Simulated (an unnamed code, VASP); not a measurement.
# GaPO4 (P3_121): VASP beside the unnamed code

Aim: how closely do two programs agree when they are given the same cell, functional and k mesh? The cell is taken from a series of runs on this material, whose earlier steps may have relaxed, scaled, displaced or heated it; both programs get it as it stands.

Calculated with the unnamed code; plane waves, with VASP 6.6.1 beside it; r2SCAN.

## 1. The starting structure

It takes space group P3_121 (No. 152, trigonal). The conventional cell has a = 4.896 Å, b = 4.896 Å, c = 11.090 Å, α = 90.00°, β = 90.00°, γ = 120.00°. Nearest to Ga lie 4 O at 1.82 to 1.83 Å. P has 4 O at 1.53 Å nearest. Nearest to O lie 1 P at 1.53 Å and 1 Ga at 1.83 Å. Nearest to O lie 1 P at 1.53 Å and 1 Ga at 1.82 Å. Farther neighbours and most contacts between anions are not listed.

## 2. VASP: relaxation of cell and atoms, r2SCAN

The relaxed volume is the usual yardstick between codes: in a stiff, nearly cubic crystal its relative difference is about their pressure difference at one cell divided by the bulk modulus.

Lines of VASP's logs that name or quote its potential files are left out.

The input, INCAR:

```
SYSTEM = GaPO4
PREC = Accurate
ENCUT = 660
EDIFF = 1E-07
NELM = 120
ISMEAR = -1
SIGMA = 0.01
LREAL = .FALSE.
ALGO = Normal
METAGGA = R2SCAN
LASPH = .TRUE.
NBANDS = 81
LORBIT = 11
LWAVE = .FALSE.
LCHARG = .FALSE.
ISIF = 3
IBRION = 2
NSW = 80
EDIFFG = -0.005
GGA_COMPAT = .FALSE.
NELMIN = 4
EFERMI = MIDGAP
LMIXTAU = .TRUE.
KPAR = 4
```

The input, POSCAR:

```
GaPO4
1.0
    4.8963180000      0.0000000000      0.0000000000
   -2.4481590000      4.2403360000      0.0000000000
    0.0000000000      0.0000000000     11.0896950000
Ga P O
3 3 12
Direct
    0.5446726160      0.5446726615      0.5000000451
    0.9999999544      0.4553273384      0.1666667118
    0.4553272928      0.0000000000      0.8333333784
    0.5451589330      0.5451589786      0.0000000451
    0.9999999544      0.4548410214      0.6666667118
    0.4548409758      0.0000000000      0.3333333784
    0.2742312393      0.4076346428      0.6289035452
    0.5923653116      0.8665966421      0.9622368785
    0.1334033123      0.7257687151      0.2955702118
    0.8665965965      0.5923653572      0.0377632117
    0.7257686695      0.1334033579      0.7044298784
    0.4076345972      0.2742312849      0.3710965450
    0.4083372779      0.3211052238      0.8922647106
    0.6788947306      0.0872320998      0.2255980440
    0.9127678546      0.5916626764      0.5589313773
    0.0872320542      0.6788947762      0.7744020462
    0.5916626308      0.9127679002      0.4410687129
    0.3211051782      0.4083373236      0.1077353796
```

The input, KPOINTS:

```
Automatic mesh
0
Gamma
6 6 3
0 0 0
```

The projector-augmented-wave data sets are Ga_d, P and O (PBE family, release 64).

On the command line:

```sh
mpirun -np 4 vasp_std
```

Numbers of over 12 decimals in the logs are rounded to 6 here.

The program printed:

```text
[banner, memory and clock lines left out]
running    4 mpi-ranks, on    1 nodes
 distrk:  each k-point on    1 cores,    4 groups
 distr:  one band on    1 cores,    1 groups

 POSCAR found type information on POSCAR GaP O
 POSCAR found :  3 types and      18 ions
|                                                                             |
|               ----> ADVICE to this user running VASP <----                  |
|                                                                             |
|     You have a (more or less) 'large supercell' and for larger cells it     |
|     might be more efficient to use real-space projection operators.         |
|     Therefore, try LREAL= Auto in the INCAR file.                           |
|     Mind: For very accurate calculation, you might also keep the            |
|     reciprocal projection scheme (i.e. LREAL=.FALSE.).                      |
|                                                                             |

|                                                                             |
|               ----> ADVICE to this user running VASP <----                  |
|                                                                             |
|     You enforced a specific xc type in the INCAR file but a different       |
|     [... a line on the potential file left out ...]
|     I HOPE YOU KNOW WHAT YOU ARE DOING!                                     |
|                                                                             |

 LDA part: xc-table for (None), standard interpolation
 POSCAR, INCAR and KPOINTS ok, starting setup
 FFT: planning ... GRIDC
 FFT: planning ... GRID_SOFT
 FFT: planning ... GRID
 WAVECAR not read
 entering main loop
       N       E                     dE             d eps       ncg     rms          rms(c)
DAV:   1     0.199781495710E+04    0.19978E+04   -0.66289E+04  3377   0.254E+03
DAV:   2     0.258129223978E+03   -0.17397E+04   -0.15847E+04  3010   0.801E+02
DAV:   3    -0.185236322964E+03   -0.44337E+03   -0.42797E+03  3172   0.277E+02
DAV:   4    -0.222629126556E+03   -0.37393E+02   -0.36944E+02  3508   0.887E+01
DAV:   5    -0.224259892383E+03   -0.16308E+01   -0.16262E+01  3962   0.174E+01    0.429E+01
DAV:   6    -0.190906486588E+03    0.33353E+02   -0.37593E+01  4522   0.573E+01    0.229E+01
DAV:   7    -0.176579132166E+03    0.14327E+02   -0.10361E+01  4362   0.175E+01    0.513E+00
DAV:   8    -0.188908634604E+03   -0.12330E+02   -0.47510E+00  3923   0.156E+01    0.359E+00
DAV:   9    -0.172721814105E+03    0.16187E+02   -0.32788E+00  3572   0.840E+00    0.202E+00
DAV:  10    -0.174133903195E+03   -0.14121E+01   -0.98347E-01  3068   0.482E+00    0.113E+00
DAV:  11    -0.174089669258E+03    0.44234E-01   -0.65367E-02  3763   0.127E+00    0.870E-01
DAV:  12    -0.174649526279E+03   -0.55986E+00   -0.79398E-02  3042   0.141E+00    0.499E-01
DAV:  13    -0.174890812905E+03   -0.24129E+00   -0.83159E-02  3283   0.178E+00    0.232E-01
DAV:  14    -0.174897598440E+03   -0.67855E-02   -0.10436E-02  3892   0.543E-01    0.119E-01
[...]
DAV:  19    -0.174905114190E+03   -0.32454E-04   -0.17685E-05  4292   0.357E-02    0.582E-03
DAV:  20    -0.174905113745E+03    0.44500E-06   -0.10118E-05  3274   0.157E-02    0.543E-03
DAV:  21    -0.174905114233E+03   -0.48824E-06   -0.23773E-06  3732   0.787E-03    0.244E-03
DAV:  22    -0.174905118046E+03   -0.38131E-05   -0.20943E-06  2922   0.858E-03    0.165E-03
DAV:  23    -0.174905118537E+03   -0.49147E-06   -0.20555E-07  2564   0.334E-03    0.586E-04
DAV:  24    -0.174905118822E+03   -0.28499E-06   -0.14198E-07  2170   0.259E-03    0.359E-04
DAV:  25    -0.174905119014E+03   -0.19155E-06   -0.36933E-08  2084   0.136E-03    0.292E-04
DAV:  26    -0.174905119107E+03   -0.93249E-07   -0.20321E-08  2050   0.963E-04
   1 F= -.17490512E+03 E0= -.17490512E+03  d E =-.174905E+03
[... from here on, the cycles between the ionic steps are left out ...]
   5 F= -.17490524E+03 E0= -.17490524E+03  d E =-.111967E-04
   6 F= -.17490524E+03 E0= -.17490524E+03  d E =-.150575E-04
   7 F= -.17490525E+03 E0= -.17490525E+03  d E =-.119479E-04
   8 F= -.17490529E+03 E0= -.17490529E+03  d E =-.440126E-04
   9 F= -.17490528E+03 E0= -.17490528E+03  d E =-.394297E-04
  10 F= -.17490530E+03 E0= -.17490530E+03  d E =-.542684E-04
  11 F= -.17490531E+03 E0= -.17490531E+03  d E =-.155678E-04
 trial-energy change:   -0.000016  1 .order   -0.000017   -0.000024   -0.000010
 step:   0.3767(harm=  0.3767)  dis= 0.00046  next Energy=  -174.905317 (dE=-0.213E-04)
 bond charge predicted
       N       E                     dE             d eps       ncg     rms          rms(c)
DAV:   1    -0.174905314869E+03   -0.39079E-05   -0.27236E-03  3126   0.233E-01    0.283E-02
DAV:   2    -0.174905313625E+03    0.12447E-05   -0.98629E-05  3800   0.632E-02    0.113E-02
DAV:   3    -0.174905310735E+03    0.28900E-05   -0.10227E-05  3621   0.182E-02    0.460E-03
DAV:   4    -0.174905309929E+03    0.80576E-06   -0.29412E-06  3134   0.104E-02    0.242E-03
DAV:   5    -0.174905309181E+03    0.74768E-06   -0.34731E-06  2780   0.111E-02    0.723E-04
DAV:   6    -0.174905311103E+03   -0.19215E-05   -0.15360E-06  2733   0.672E-03    0.405E-04
DAV:   7    -0.174905311217E+03   -0.11412E-06   -0.47886E-08  2362   0.114E-03    0.331E-04
DAV:   8    -0.174905310964E+03    0.25280E-06   -0.75846E-09  1888   0.116E-03    0.162E-04
DAV:   9    -0.174905310876E+03    0.87726E-07   -0.12603E-08  1773   0.660E-04
  12 F= -.17490531E+03 E0= -.17490531E+03  d E =-.154563E-04
 curvature:  -0.78 expect dE=-0.161E-04 dE for cont linesearch -0.332E-08
 trial: gam= 0.18474 g(F)=  0.119E-04 g(S)=  0.875E-05 ort =-0.141E-05 (trialstep = 0.246E+00)
 search vector abs. value=  0.361E-04
 reached required accuracy - stopping structural energy minimisation
```

From OUTCAR (step 2):

```text
ion  position               nearest neighbor table
   1  0.545  0.545  0.500-  15 1.82  17 1.82   7 1.83  12 1.83
   2  1.000  0.455  0.167-  18 1.82  14 1.82  10 1.83   9 1.83
   3  0.455  0.000  0.833-  16 1.82  13 1.82  11 1.83   8 1.83
   4  0.545  0.545  0.000-  10 1.53   8 1.53  18 1.53  13 1.53
   5  1.000  0.455  0.667-   7 1.53  11 1.53  15 1.53  16 1.53
   6  0.455  0.000  0.333-  12 1.53   9 1.53  14 1.53  17 1.53
   7  0.274  0.408  0.629-   5 1.53   1 1.83
   8  0.592  0.867  0.962-   4 1.53   3 1.83
   9  0.133  0.726  0.296-   6 1.53   2 1.83
  10  0.867  0.592  0.038-   4 1.53   2 1.83
  11  0.726  0.133  0.704-   5 1.53   3 1.83
  12  0.408  0.274  0.371-   6 1.53   1 1.83
  13  0.408  0.321  0.892-   4 1.53   3 1.82
  14  0.679  0.087  0.226-   6 1.53   2 1.82
  15  0.913  0.592  0.559-   5 1.53   1 1.82
  16  0.087  0.679  0.774-   5 1.53   3 1.82
  17  0.592  0.913  0.441-   6 1.53   1 1.82
  18  0.321  0.408  0.108-   4 1.53   2 1.82

  LATTYP: Found a hexagonal cell.
 ALAT       =     4.8963180000
 C/A-ratio  =     2.2649049755

 Subroutine GETGRP returns: Found  6 space group operations
 (whereof  2 operations were pure point group operations)

The static configuration has the point symmetry C_2 .
 The point group associated with its full space group is D_3 .

 Found     17 irreducible k-points:

   k-points           NKPTS =     17   k-points in BZ     NKDIM =     17   number of bands    NBANDS=     81

   dimension x,y,z NGX =    42 NGY =   42 NGZ =   96
   dimension x,y,z NGXF=    84 NGYF=   84 NGZF=  192

   ENCUT  =  660.0 eV  48.51 Ry    6.96 a.u.  10.26 10.26 23.23*2*pi/ulx,y,z

   NELECT =     126.0000    total number of electrons

 k-points in reciprocal lattice and weights: Automatic mesh
   0.00000000  0.00000000  0.00000000       0.009
   0.16666667  0.00000000  0.00000000       0.056
   0.33333333  0.00000000  0.00000000       0.056
   0.50000000  0.00000000  0.00000000       0.028
   0.16666667  0.16666667  0.00000000       0.056
   0.33333333  0.16666667  0.00000000       0.111
   0.33333333  0.33333333  0.00000000       0.019
   0.00000000  0.00000000  0.33333333       0.019
   0.16666667  0.00000000  0.33333333       0.056
[...]
-0.16666667  0.50000000  0.33333333       0.111
   0.33333333  0.33333333  0.33333333       0.037

 average (electrostatic) potential at core
       1 -72.0766       2 -72.0766       3 -72.0766       4 -90.8958       5 -90.8958
       6 -90.8958       7 -76.6515       8 -76.6515       9 -76.6515      10 -76.6515
      11 -76.6515      12 -76.6515      13 -76.6314      14 -76.6314      15 -76.6314
      16 -76.6314      17 -76.6314      18 -76.6314

 E-fermi :   3.0725

 k-point     1 :       0.0000    0.0000    0.0000
  band No.  band energies     occupation
    ...
     59      -0.0805      2.00000
     60      -0.0805      2.00000
     61       0.2053      2.00000
     62       0.2867      2.00000
     63       0.2867      2.00000
     64       5.7657      0.00000
     65       7.5256      0.00000
     66       7.5256      0.00000
     67       9.8171      0.00000
     68       9.8171      0.00000
    ...

 k-point     2 :       0.1667    0.0000    0.0000
  band No.  band energies     occupation
    ...
     59      -0.1054      2.00000
     60      -0.0594      2.00000
     61       0.1913      2.00000
     62       0.2707      2.00000
     63       0.3185      2.00000
     64       6.1842      0.00000
     65       7.6026      0.00000
     66       7.7137      0.00000
     67       9.7283      0.00000
     68       9.9119      0.00000
    ...

 k-point     3 :       0.3333    0.0000    0.0000
  band No.  band energies     occupation
    ...
     59      -0.0467      2.00000
     60       0.0062      2.00000
     61       0.2116      2.00000
     62       0.3029      2.00000
     63       0.3563      2.00000
     64       7.0801      0.00000
     65       7.7145      0.00000
     66       8.0438      0.00000
     67       9.5274      0.00000
     68       9.9195      0.00000
    ...

  Total        0.0154014      0.0154014      0.0528132      0.0000000      0.0000000      0.0000000
  in kB        0.1073414      0.1073415      0.3680866      0.0000000      0.0000000      0.0000000
  external PRESSURE =       0.1942565 kB  Pullay stress =       0.0000000 kB

  energy-cutoff  :      660.00
  volume of cell :      229.88
      direct lattice vectors                 reciprocal lattice vectors
     4.895801705  0.000000000 -0.000000000     0.204256639  0.117927619  0.000000000
    -2.447900853  4.239888876  0.000000000    -0.000000000  0.235855238  0.000000000
     0.000000000 -0.000000000 11.074519595     0.000000000 -0.000000000  0.090297371

 POSITION                                       TOTAL-FORCE (eV/Angst)
 -----------------------------------------------------------------------------------
      1.33380      2.31020      5.53726        -0.000215     -0.000372      0.000000
      3.78170      1.92969      1.84575        -0.000215      0.000372      0.000000
      2.22821     -0.00000      9.22877         0.000430     -0.000000      0.000000
      1.33508      2.31242      0.00000         0.001636      0.002834      0.000000
      3.78298      1.92747      7.38301         0.001636     -0.002834      0.000000
      2.22565     -0.00000      3.69151        -0.003272     -0.000000      0.000000
      0.34568      1.72768      6.96541         0.004481      0.001231     -0.000932
      0.77884      3.67542     10.65691        -0.003306      0.003265     -0.000932
     -1.12452      3.07668      3.27390        -0.001175     -0.004496     -0.000932
      2.79358      2.51221      0.41761         0.004481     -0.001231      0.000932
      3.22674      0.56447      7.80062        -0.003306     -0.003265      0.000932
      1.32338      1.16321      4.10911        -0.001175      0.004496      0.000932
      1.21238      1.36265      9.87976        -0.001126      0.003383     -0.000698
      3.10952      0.36863      2.49675        -0.002367     -0.002667     -0.000698
      3.02180      2.50861      6.18825         0.003493     -0.000716     -0.000698
     -1.23552      2.87724      8.57777        -0.001126     -0.003383      0.000698
      0.66162      3.87126      4.88627        -0.002367      0.002667      0.000698
      0.57390      1.73128      1.19476         0.003493      0.000716      0.000698
 -----------------------------------------------------------------------------------
    total drift:                                0.002961      0.000066     -0.002656

  FREE ENERGIE OF THE ION-ELECTRON SYSTEM (eV)
  ---------------------------------------------------
  free  energy   TOTEN  =      -174.9053108764 eV

  energy  without entropy=     -174.9053108764  energy(sigma->0) =     -174.90531088

 reached required accuracy - stopping structural energy minimisation

 total charge
# of ion       s       p       d       tot
------------------------------------------
    1        0.643   0.803  10.303  11.749
    2        0.643   0.803  10.303  11.749
    3        0.643   0.803  10.303  11.749
    4        0.892   1.509   0.000   2.401
    5        0.892   1.509   0.000   2.401
    6        0.892   1.509   0.000   2.401
    7        1.559   3.662   0.000   5.221
    8        1.559   3.662   0.000   5.221
    9        1.559   3.662   0.000   5.221
   10        1.559   3.662   0.000   5.221
   11        1.559   3.662   0.000   5.221
   12        1.559   3.662   0.000   5.221
   13        1.558   3.667   0.000   5.225
   14        1.558   3.667   0.000   5.225
   15        1.558   3.667   0.000   5.225
   16        1.558   3.667   0.000   5.225
   17        1.558   3.667   0.000   5.225
   18        1.558   3.667   0.000   5.225
--------------------------------------------------
tot         23.308  50.910  30.909 105.127

[... 3 further parts left out ...]
```

The run keeps the 6 symmetry operations of its start, so it cannot find a distortion of lower symmetry.

[end of part 1 of 2]

[Lines on the potential files, build, host, timing and source positions are cut from VASP's logs without a mark.]

[Logs are printed without paths, hosts, clocks, repeated set-up lines and the standing remarks that a program may print on its own settings, such as how far it seeks lower states.]

[Hosts, paths, dates, database ids (printed as entryN), source tags and the programs' standing remarks are cut or masked in the printed files.]

[VASP runs that did not converge can be left out without a line of their own.]
